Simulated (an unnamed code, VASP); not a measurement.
# Cu3N in two plane-wave programs, part 2 of 2

Wanted: the spread between two codes on one cell, functional and k mesh. The cell is taken from a series of runs on this material, whose earlier steps may have relaxed, scaled, displaced or heated it; both programs get it as it stands.

VASP 6.6.1 and the unnamed code.

So far: Starting point; the unnamed code: zone-centre phonons, PBEsol.

## (3) VASP: zone-centre phonons, PBEsol

Level of this step: PBEsol, no spin polarisation; plane waves and PAW (Cu, N) (VASP).

The same cell, functional, mesh and smearing now go to VASP, with its own data sets.

Lines of VASP's logs that name or quote its potential files are left out.

INCAR reads:

```
SYSTEM = Cu3N
PREC = Accurate
ENCUT = 600
EDIFF = 1E-08
NELM = 120
ISMEAR = 1
SIGMA = 0.2
LREAL = .FALSE.
ALGO = Normal
GGA = PS
NBANDS = 25
LASPH = .TRUE.
LORBIT = 11
LWAVE = .FALSE.
LCHARG = .FALSE.
ISIF = 2
IBRION = 8
GGA_COMPAT = .FALSE.
KPAR = 2
```

POSCAR reads:

```
Cu3N
1.0
    3.7648709667      0.0000000000      0.0000000000
    0.0000000000      3.7648709667      0.0000000000
    0.0000000000      0.0000000000      3.7648709667
Cu N
3 1
Direct
    0.5000000000      0.0000000000      0.0000000000
    0.0000000000      0.5000000000      0.0000000000
    0.0000000000      0.0000000000      0.5000000000
    0.0000000000      0.0000000000      0.0000000000
```

KPOINTS reads:

```
Automatic mesh
0
Gamma
12 12 12
0 0 0
```

Potentials, in the order of the species: Cu and N (PBE family, release 64).

Run with:

```sh
$ mpirun -np 2 vasp_std
```

Numbers of over 12 decimals in the logs are rounded to 6 here.

The program printed:

```text
[banner, memory and clock lines left out]
running    2 mpi-ranks, on    1 nodes
 distrk:  each k-point on    1 cores,    2 groups
 distr:  one band on    1 cores,    1 groups

 POSCAR found type information on POSCAR CuN
 POSCAR found :  2 types and       4 ions
|                                                                             |
|               ----> ADVICE to this user running VASP <----                  |
|                                                                             |
|     You enforced a specific xc type in the INCAR file but a different       |
|     [... a line on the potential file left out ...]
|     I HOPE YOU KNOW WHAT YOU ARE DOING!                                     |
|                                                                             |

 LDA part: xc-table for (Slater+PW92), standard interpolation
 POSCAR, INCAR and KPOINTS ok, starting setup
 FFT: planning ... GRIDC
 FFT: planning ... GRID_SOFT
 FFT: planning ... GRID
 WAVECAR not read
 entering main loop
       N       E                     dE             d eps       ncg     rms          rms(c)
DAV:   1     0.303695399951E+03    0.30370E+03   -0.19269E+04  4224   0.269E+03
DAV:   2     0.118135630039E+02   -0.29188E+03   -0.28108E+03  4204   0.409E+02
DAV:   3    -0.240119153636E+02   -0.35825E+02   -0.34462E+02  5757   0.175E+02
DAV:   4    -0.253980441129E+02   -0.13861E+01   -0.13744E+01  6100   0.368E+01
DAV:   5    -0.254105499731E+02   -0.12506E-01   -0.12500E-01  5924   0.365E+00    0.166E+01
DAV:   6    -0.230456627211E+02    0.23649E+01   -0.46451E+01  5473   0.157E+02    0.105E+01
DAV:   7    -0.204524244466E+02    0.25932E+01   -0.11274E+01  5043   0.856E+01    0.258E+00
DAV:   8    -0.204721184236E+02   -0.19694E-01   -0.76921E-01  5678   0.737E+00    0.148E+00
DAV:   9    -0.204415354062E+02    0.30583E-01   -0.39011E-02  5685   0.287E+00    0.303E-01
DAV:  10    -0.204407048862E+02    0.83052E-03   -0.10061E-02  5895   0.171E+00    0.124E-01
DAV:  11    -0.204404450702E+02    0.25982E-03   -0.15251E-03  6449   0.781E-01    0.456E-02
DAV:  12    -0.204404091064E+02    0.35964E-04   -0.19576E-04  6841   0.178E-01    0.127E-02
DAV:  13    -0.204404107137E+02   -0.16073E-05   -0.25975E-05  5620   0.440E-02    0.567E-03
DAV:  14    -0.204404105230E+02    0.19068E-06   -0.25057E-06  6183   0.149E-02    0.279E-03
DAV:  15    -0.204404103092E+02    0.21373E-06   -0.83959E-07  5892   0.175E-02    0.136E-03
DAV:  16    -0.204404103337E+02   -0.24440E-07   -0.57188E-08  5045   0.391E-03    0.721E-04
DAV:  17    -0.204404103280E+02    0.57089E-08   -0.66920E-09  2489   0.130E-03
   1 F= -.20440410E+02 E0= -.20440749E+02  d E =0.101699E-02
 Linear response reoptimize wavefunctions to high precision
DAV:   1    -0.204404103303E+02   -0.22774E-08   -0.28613E-08  4628   0.125E-03
DAV:   2    -0.204404103305E+02   -0.23192E-09   -0.20657E-09  2604   0.521E-04
DAV:   3    -0.204404103305E+02    0.90949E-12   -0.17881E-10  2197   0.140E-04
 Linear response DOF=           3
 Linear response progress:
  Degree of freedom:   1/  3
       N       E                     dE             d eps       ncg     rms          rms(c)
RMM:   1    -0.248336779451E+00   -0.24834E+00   -0.29957E-01 14929   0.694E+00
RMM:   2    -0.240816056414E+00    0.75207E-02   -0.12432E-02 12198   0.172E+00    0.117E-01
RMM:   3    -0.241954733328E+00   -0.11387E-02   -0.37395E-03 14609   0.514E-01    0.737E-02
RMM:   4    -0.242426908937E+00   -0.47218E-03   -0.17813E-04 13615   0.132E-01    0.136E-02
RMM:   5    -0.242568647444E+00   -0.14174E-03   -0.37648E-05 15326   0.441E-02    0.424E-03
RMM:   6    -0.242591839693E+00   -0.23192E-04   -0.24650E-06 12712   0.133E-02    0.273E-03
RMM:   7    -0.242621173248E+00   -0.29334E-04    0.32981E-07 12781   0.889E-03    0.909E-04
RMM:   8    -0.242624775410E+00   -0.36022E-05   -0.92498E-07 14142   0.376E-03    0.291E-04
RMM:   9    -0.242623866996E+00    0.90841E-06    0.61291E-08 14731   0.138E-03    0.190E-04
RMM:  10    -0.242622478404E+00    0.13886E-05   -0.71487E-08 15565   0.494E-04    0.563E-05
RMM:  11    -0.242622628790E+00   -0.15039E-06    0.11289E-10 15842   0.205E-04    0.139E-05
RMM:  12    -0.242622653204E+00   -0.24415E-07   -0.11667E-08 15977   0.128E-04    0.284E-06
RMM:  13    -0.242622647764E+00    0.54400E-08   -0.41409E-09 16504   0.108E-04    0.209E-06
 first order change of Fermi-energy   0.10057E-02
 force on displaced ion       1 direction 1 : -23.044  -0.000   0.000
 Linear response progress:
  Degree of freedom:   2/  3
       N       E                     dE             d eps       ncg     rms          rms(c)
RMM:   1    -0.246373299339E+00   -0.24637E+00   -0.15985E-01 25048   0.481E+00
RMM:   2    -0.243700875815E+00    0.26724E-02   -0.93579E-03 21377   0.136E+00    0.167E-01
RMM:   3    -0.244108355085E+00   -0.40748E-03   -0.25142E-03 25863   0.388E-01    0.108E-01
RMM:   4    -0.244569976495E+00   -0.46162E-03   -0.41111E-04 25235   0.157E-01    0.159E-02
RMM:   5    -0.244485114207E+00    0.84862E-04   -0.22013E-05 25710   0.350E-02    0.691E-03
RMM:   6    -0.244478618561E+00    0.64956E-05   -0.16465E-06 23392   0.130E-02    0.195E-03
RMM:   7    -0.244474756378E+00    0.38622E-05   -0.74775E-08 22654   0.776E-03    0.827E-04
RMM:   8    -0.244465425277E+00    0.93311E-05   -0.26884E-07 27044   0.289E-03    0.363E-04
RMM:   9    -0.244460814148E+00    0.46111E-05    0.38075E-08 25974   0.862E-04    0.167E-04
RMM:  10    -0.244459477382E+00    0.13368E-05   -0.16857E-08 25629   0.379E-04    0.752E-05
RMM:  11    -0.244458643873E+00    0.83351E-06    0.12659E-08 26451   0.315E-04    0.509E-05
RMM:  12    -0.244458405301E+00    0.23857E-06   -0.14507E-08 24558   0.183E-04    0.282E-05
RMM:  13    -0.244458275987E+00    0.12931E-06   -0.66216E-09 27862   0.168E-04    0.748E-06
RMM:  14    -0.244458379294E+00   -0.10331E-06   -0.63797E-09 29156   0.123E-04    0.264E-06
RMM:  15    -0.244458431075E+00   -0.51781E-07   -0.70511E-09 29806   0.109E-04    0.127E-06
RMM:  16    -0.244458432901E+00   -0.18262E-08   -0.59734E-09 28245   0.109E-04    0.194E-07
 first order change of Fermi-energy   0.11029E-03
 force on displaced ion       1 direction 2 :   0.000  -2.057   0.000
 Linear response progress:
  Degree of freedom:   3/  3
       N       E                     dE             d eps       ncg     rms          rms(c)
RMM:   1    -0.246733937480E+00   -0.24673E+00    0.17837E-01 18929   0.446E+00
RMM:   2    -0.233960113944E+00    0.12774E-01   -0.34072E-02 12454   0.208E+00    0.142E-01
RMM:   3    -0.236106133268E+00   -0.21460E-02   -0.10514E-02 15122   0.617E-01    0.535E-02
RMM:   4    -0.236704609548E+00   -0.59848E-03   -0.41129E-04 14779   0.145E-01    0.224E-02
RMM:   5    -0.237041795508E+00   -0.33719E-03   -0.72723E-05 15330   0.598E-02    0.721E-03
RMM:   6    -0.236995689385E+00    0.46106E-04   -0.79487E-06 13050   0.233E-02    0.399E-03
RMM:   7    -0.236963533323E+00    0.32156E-04    0.11793E-07 12745   0.151E-02    0.114E-03
RMM:   8    -0.236972942904E+00   -0.94096E-05   -0.67967E-07 15054   0.610E-03    0.575E-04
RMM:   9    -0.236977431593E+00   -0.44887E-05   -0.84854E-08 13751   0.204E-03    0.314E-04
RMM:  10    -0.236977836740E+00   -0.40515E-06    0.13333E-08 14692   0.112E-03    0.130E-04
RMM:  11    -0.236976227595E+00    0.16091E-05   -0.64969E-09 13122   0.598E-04    0.379E-05
RMM:  12    -0.236975938675E+00    0.28892E-06    0.21378E-08 16294   0.322E-04    0.131E-05
RMM:  13    -0.236975923947E+00    0.14729E-07    0.16667E-08 16182   0.168E-04    0.594E-06
RMM:  14    -0.236975912187E+00    0.11760E-07    0.18606E-08 15715   0.144E-04    0.168E-06
RMM:  15    -0.236975918052E+00   -0.58644E-08    0.23668E-08 16229   0.140E-04    0.467E-07
 first order change of Fermi-energy  -0.11585E-02
 force on displaced ion       4 direction 1 : -19.466   0.000  -0.000
 Linear response finished
```

Parts of OUTCAR (step 3):

```text
ion  position               nearest neighbor table
   1  0.500  0.000  0.000-   4 1.88   4 1.88   2 2.66   3 2.66   2 2.66   2 2.66   3 2.66   3 2.66
                             3 2.66   2 2.66
   2  0.000  0.500  0.000-   4 1.88   4 1.88   1 2.66   3 2.66   1 2.66   3 2.66   3 2.66   3 2.66
                             1 2.66   1 2.66
   3  0.000  0.000  0.500-   4 1.88   4 1.88   1 2.66   1 2.66   2 2.66   2 2.66   2 2.66   2 2.66
                             1 2.66   1 2.66
   4  0.000  0.000  0.000-   1 1.88   2 1.88   3 1.88   3 1.88   2 1.88   1 1.88

  LATTYP: Found a simple cubic cell.
 ALAT       =     3.7648709667

 Subroutine GETGRP returns: Found 48 space group operations
 (whereof 48 operations were pure point group operations)

The static configuration has the point symmetry O_h .

 Found     84 irreducible k-points:

   k-points           NKPTS =     84   k-points in BZ     NKDIM =     84   number of bands    NBANDS=     25

   dimension x,y,z NGX =    30 NGY =   30 NGZ =   30
   dimension x,y,z NGXF=    60 NGYF=   60 NGZF=   60

   ENCUT  =  600.0 eV  44.10 Ry    6.64 a.u.   7.52  7.52  7.52*2*pi/ulx,y,z

   NELECT =      38.0000    total number of electrons

 k-points in reciprocal lattice and weights: Automatic mesh
   0.00000000  0.00000000  0.00000000       0.001
   0.08333333  0.00000000  0.00000000       0.003
   0.16666667  0.00000000  0.00000000       0.003
   0.25000000  0.00000000  0.00000000       0.003
   0.33333333  0.00000000  0.00000000       0.003
   0.41666667  0.00000000  0.00000000       0.003
   0.50000000  0.00000000  0.00000000       0.002
   0.08333333  0.08333333  0.00000000       0.007
   0.16666667  0.08333333  0.00000000       0.014
[...]
0.50000000  0.50000000  0.41666667       0.003
   0.50000000  0.50000000  0.50000000       0.001

 average (electrostatic) potential at core
       1 -65.9845       2 -65.9845       3 -65.9845       4 -64.7878

  Total        0.2001592      0.2001592      0.2001592     -0.0000000     -0.0000000     -0.0000000
  in kB        6.0094653      6.0094653      6.0094653     -0.0000000     -0.0000000     -0.0000000
  external PRESSURE =       6.0094653 kB  Pullay stress =       0.0000000 kB

  energy-cutoff  :      600.00
  volume of cell :       53.36
      direct lattice vectors                 reciprocal lattice vectors
     3.764870967  0.000000000  0.000000000     0.265613353  0.000000000  0.000000000
     0.000000000  3.764870967  0.000000000     0.000000000  0.265613353  0.000000000
     0.000000000  0.000000000  3.764870967     0.000000000  0.000000000  0.265613353

 POSITION                                       TOTAL-FORCE (eV/Angst)
 -----------------------------------------------------------------------------------
      1.88244      0.00000      0.00000         0.000000      0.000000      0.000000
      0.00000      1.88244      0.00000         0.000000      0.000000      0.000000
      0.00000      0.00000      1.88244         0.000000      0.000000      0.000000
      0.00000      0.00000      0.00000         0.000000      0.000000      0.000000
 -----------------------------------------------------------------------------------
    total drift:                                0.000000      0.000000      0.000000

 Eigenvectors and eigenvalues of the dynamical matrix
 ----------------------------------------------------

   1 f  =   20.379955 THz   128.051035 2PiTHz  679.802129 cm-1    84.284684 meV
             X         Y         Z           dx          dy          dz
      1.882435  0.000000  0.000000     0.433429    0.000077    0.000000
      0.000000  1.882435  0.000000    -0.005085   -0.006565   -0.000000
      0.000000  0.000000  1.882435    -0.005085    0.000077    0.000000
      0.000000  0.000000  0.000000    -0.901032    0.013648    0.000000

   2 f  =   20.379955 THz   128.051035 2PiTHz  679.802129 cm-1    84.284684 meV
             X         Y         Z           dx          dy          dz
      1.882435  0.000000  0.000000     0.006565   -0.005085    0.000000
      0.000000  1.882435  0.000000    -0.000077    0.433429    0.000000
      0.000000  0.000000  1.882435    -0.000077   -0.005085    0.000000
      0.000000  0.000000  0.000000    -0.013648   -0.901032    0.000000

   3 f  =   20.379955 THz   128.051035 2PiTHz  679.802129 cm-1    84.284684 meV
             X         Y         Z           dx          dy          dz
      1.882435  0.000000  0.000000    -0.000000    0.000000    0.005085
      0.000000  1.882435  0.000000     0.000000   -0.000000    0.005085
      0.000000  0.000000  1.882435     0.000000    0.000000   -0.433479
      0.000000  0.000000  0.000000     0.000000    0.000000    0.901135

   4 f  =    4.597741 THz    28.888459 2PiTHz  153.364134 cm-1    19.014721 meV
             X         Y         Z           dx          dy          dz
      1.882435  0.000000  0.000000    -0.057574    0.090280   -0.424991
      0.000000  1.882435  0.000000     0.035468   -0.146547   -0.424991
      0.000000  0.000000  1.882435     0.035468    0.090280    0.689871
      0.000000  0.000000  0.000000    -0.028095   -0.071514    0.336650

   5 f  =    4.597741 THz    28.888459 2PiTHz  153.364134 cm-1    19.014721 meV
             X         Y         Z           dx          dy          dz
      1.882435  0.000000  0.000000     0.084221   -0.422473   -0.094075
      0.000000  1.882435  0.000000    -0.051884    0.685784   -0.094075
      0.000000  0.000000  1.882435    -0.051884   -0.422473    0.152708
      0.000000  0.000000  0.000000     0.041099    0.334655    0.074520

   6 f  =    4.597741 THz    28.888459 2PiTHz  153.364134 cm-1    19.014721 meV
             X         Y         Z           dx          dy          dz
      1.882435  0.000000  0.000000    -0.700218   -0.058238    0.023629
      0.000000  1.882435  0.000000     0.431365    0.094535    0.023629
      0.000000  0.000000  1.882435     0.431365   -0.058238   -0.038355
      0.000000  0.000000  0.000000    -0.341699    0.046132   -0.018717

   7 f  =    2.786636 THz    17.508953 2PiTHz   92.952184 cm-1    11.524597 meV
             X         Y         Z           dx          dy          dz
      1.882435  0.000000  0.000000    -0.000000   -0.084530   -0.702034
      0.000000  1.882435  0.000000     0.001680    0.000000    0.702034
      0.000000  0.000000  1.882435    -0.001680    0.084530    0.000000
      0.000000  0.000000  0.000000    -0.000000    0.000000    0.000000

   8 f  =    2.786636 THz    17.508953 2PiTHz   92.952184 cm-1    11.524597 meV
             X         Y         Z           dx          dy          dz
      1.882435  0.000000  0.000000    -0.000000   -0.087669    0.008877
      0.000000  1.882435  0.000000    -0.701595   -0.000000   -0.008877
      0.000000  0.000000  1.882435     0.701595    0.087669   -0.000000
      0.000000  0.000000  0.000000    -0.000000   -0.000000    0.000000

   9 f  =    2.786636 THz    17.508953 2PiTHz   92.952184 cm-1    11.524597 meV
             X         Y         Z           dx          dy          dz
      1.882435  0.000000  0.000000     0.000000    0.696541   -0.084079
      0.000000  1.882435  0.000000    -0.088101    0.000000    0.084079
      0.000000  0.000000  1.882435     0.088101   -0.696541    0.000000
      0.000000  0.000000  0.000000     0.000000    0.000000   -0.000000

  10 f/i=    0.006602 THz     0.041479 2PiTHz    0.220205 cm-1     0.027302 meV
             X         Y         Z           dx          dy          dz
      1.882435  0.000000  0.000000    -0.374599   -0.410701    0.039944
      0.000000  1.882435  0.000000    -0.373735   -0.411651    0.039944
      0.000000  0.000000  1.882435    -0.373735   -0.410701    0.040036
      0.000000  0.000000  0.000000    -0.175978   -0.193383    0.018808

  11 f/i=    0.006602 THz     0.041479 2PiTHz    0.220205 cm-1     0.027302 meV
             X         Y         Z           dx          dy          dz
      1.882435  0.000000  0.000000    -0.206133    0.138671   -0.498422
      0.000000  1.882435  0.000000    -0.205657    0.138992   -0.498422
      0.000000  0.000000  1.882435    -0.205657    0.138671   -0.499574
      0.000000  0.000000  0.000000    -0.096836    0.065295   -0.234688

  12 f/i=    0.006602 THz     0.041479 2PiTHz    0.220205 cm-1     0.027302 meV
             X         Y         Z           dx          dy          dz
      1.882435  0.000000  0.000000    -0.358564    0.349347    0.244804
      0.000000  1.882435  0.000000    -0.357737    0.350155    0.244804
      0.000000  0.000000  1.882435    -0.357737    0.349347    0.245370
      0.000000  0.000000  0.000000    -0.168445    0.164494    0.115269

 ELASTIC MODULI CONTR FROM IONIC RELAXATION (kBar)
 Direction    XX          YY          ZZ          XY          YZ          ZX
 --------------------------------------------------------------------------------
 XX           0.0000      0.0000      0.0000      0.0000      0.0000      0.0000
 YY           0.0000      0.0000      0.0000      0.0000      0.0000      0.0000
 ZZ           0.0000      0.0000      0.0000      0.0000      0.0000      0.0000
 XY           0.0000      0.0000      0.0000      0.0000      0.0000      0.0000
 YZ           0.0000      0.0000      0.0000      0.0000      0.0000      0.0000
 ZX           0.0000      0.0000      0.0000      0.0000      0.0000      0.0000
 --------------------------------------------------------------------------------
```

This run has no spin polarisation, so a moment on Cu, if there is one, isn't seen. The gap is under twice the smearing width, so the edge states are partly filled and the run can't tell a small gap from a semimetal. Methfessel-Paxton smearing is not meant for a cell with a gap.

## (4) Comparison

Known differences besides the potentials themselves: the data sets hold 62 valence electrons in the unnamed code (on its PAW soft_1 files) and 38 in VASP; the cutoff is 420 eV in the unnamed code and 600 eV in VASP; the unnamed code makes its cores anew for this functional, VASP keeps those of its PBE data sets. Total energies have different zeros and are not compared.

The two programs side by side:

```tsv
quantity	unnamed code	VASP	difference
optical mode 1 to 3 (cm⁻¹)	91.9	93.0	-1.16 %
optical mode 4 to 6 (cm⁻¹)	151.6	153.4	-1.17 %
optical mode 7 to 9 (cm⁻¹)	670.2	679.8	-1.41 %
```

Our record labels this cell a metal in the unnamed code alone; each run is judged by its own test, so with a small gap or wide smearing the label says little about the levels. Modes are paired by rising frequency, not by their patterns, so a pair may set unlike modes beside each other; they are those without the splitting of longitudinal modes.

## (5) Results

- r.m.s. difference of the optical zone-centre modes, each program's sorted by frequency (zone-centre phonons, PBEsol): 5.7 cm⁻¹
- difference in optical mode 7 to 9 (zone-centre phonons, PBEsol): -1.4 %

What this shows: The r.m.s. difference of the optical zone-centre modes, each program's sorted by frequency is 5.7 cm⁻¹ (zone-centre phonons, PBEsol). The data sets hold unlike numbers of valence electrons (62 in the unnamed code and 38 in VASP), so part of the differences may come from the potentials. Among the rows given in per cent, the largest difference of the zone-centre phonons, PBEsol pair is in optical mode 7 to 9, -1.4 %. Such differences can come from data sets, numerical settings and the points named under the comparisons, not from the functional's error against experiment.

[Lines on the potential files, build, host, timing and source positions are cut from VASP's logs without a mark.]

[Logs are printed without paths, hosts, clocks, repeated set-up lines and the standing remarks that a program may print on its own settings, such as how far it seeks lower states.]

[Hosts, paths, dates, database ids (printed as entryN), source tags and the programs' standing remarks are cut or masked in the printed files.]

[VASP runs that did not converge can be left out without a line of their own.]
